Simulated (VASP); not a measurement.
Wanted: the native input for a VASP 6.6.1 run.

```
Task                   : single point
Functional             : PBE
Potentials or basis    : VASP PAW PBE potentials, release 64 (Cu, H, Cl, O)
Cutoff                 : 520 eV
k mesh                 : 2 × 2 × 2
Occupations            : fermi-dirac, width 0.05 eV
Spin                   : no spin polarisation
Dipole correction      : no
Further INCAR settings : LREAL = Auto; ALGO = Fast; EDIFF = 1e-06; NBANDS = 58
```

The structure of Cu3H6Cl2O6 (a cell with a defect) lies in POSCAR:

```
Cu3H6Cl2O6
1.0
    3.4476350000      1.9904930000      4.7271370000
   -3.4476350000      1.9904930000      4.7271370000
    0.0000000000     -3.9809860000      4.7271370000
Cu H Cl O
3 6 2 6
Direct
    0.5059770939      0.4946939970      0.4836311411
    0.4841569018      0.4305259345      0.0050916488
   -0.0101997515      0.5865861612      0.5260990905
    0.2658715443      0.3115840400      0.8787323789
    0.7734986910      0.1491576573      0.2524100820
    0.1862502243      0.8871074787      0.1874688819
    0.8323239389      0.7485853761      0.1295128707
    0.2353366538      0.6877627372      0.7290211209
    0.8945372198      0.2809571860      0.6657680751
    0.2110562640      0.1842842884      0.1965399030
    0.8231949347      0.8202653902      0.7756360541
    0.2404089611      0.6856417076      0.2298921357
    0.2306206493      0.3237569587      0.7293380956
    0.6215187450      0.2719457768      0.2707708282
    0.7202810839      0.3018203129      0.7576227788
    0.7838122962      0.6903279221      0.2981587440
    0.3953017932      0.6653709855      0.7269208536
```

The input as run:

INCAR

```
SYSTEM = Cu3H6Cl2O6
PREC = Accurate
ENCUT = 520
EDIFF = 1E-6
ISMEAR = -1
SIGMA = 0.05
LREAL = Auto
LASPH = .TRUE.
NELM = 100
ALGO = Fast
ISIF = 2
LWAVE = .FALSE.
LCHARG = .TRUE.
GGA = PE
LELF = .TRUE.
LVHAR = .TRUE.
NBANDS = 58
```

KPOINTS

```
Automatic mesh
0
G
  2 2 2
  0 0 0
```

Potentials or basis: VASP PAW PBE potentials, release 64 (Cu, H, Cl, O).

Launch:

```bash
$ cat potpaw_PBE.64/Cu/POTCAR potpaw_PBE.64/H/POTCAR potpaw_PBE.64/Cl/POTCAR potpaw_PBE.64/O/POTCAR > POTCAR
$ mpirun -np 1 vasp_std > vasp.out
```

Results of the run:

The pressure is 1.0 GPa, the largest force is 4.847 eV/Å and the band gap on the k mesh is none (metal or under the smearing width).

Caveat: the k mesh is coarse (spacing up to 0.57 Å⁻¹), so the values aren't converged; an odd number of electrons without spin polarisation forces a metal; a magnetic or distorted state may lie lower; the run has no spin polarisation; semilocal functionals often make such compounds metallic where correlation or magnetic order opens a gap, which also shifts bond lengths.

Wall time 2.5 min on 1 thread of AMD EPYC 9R45 (Zen 5) (shared host), peak memory 0.32 GiB.
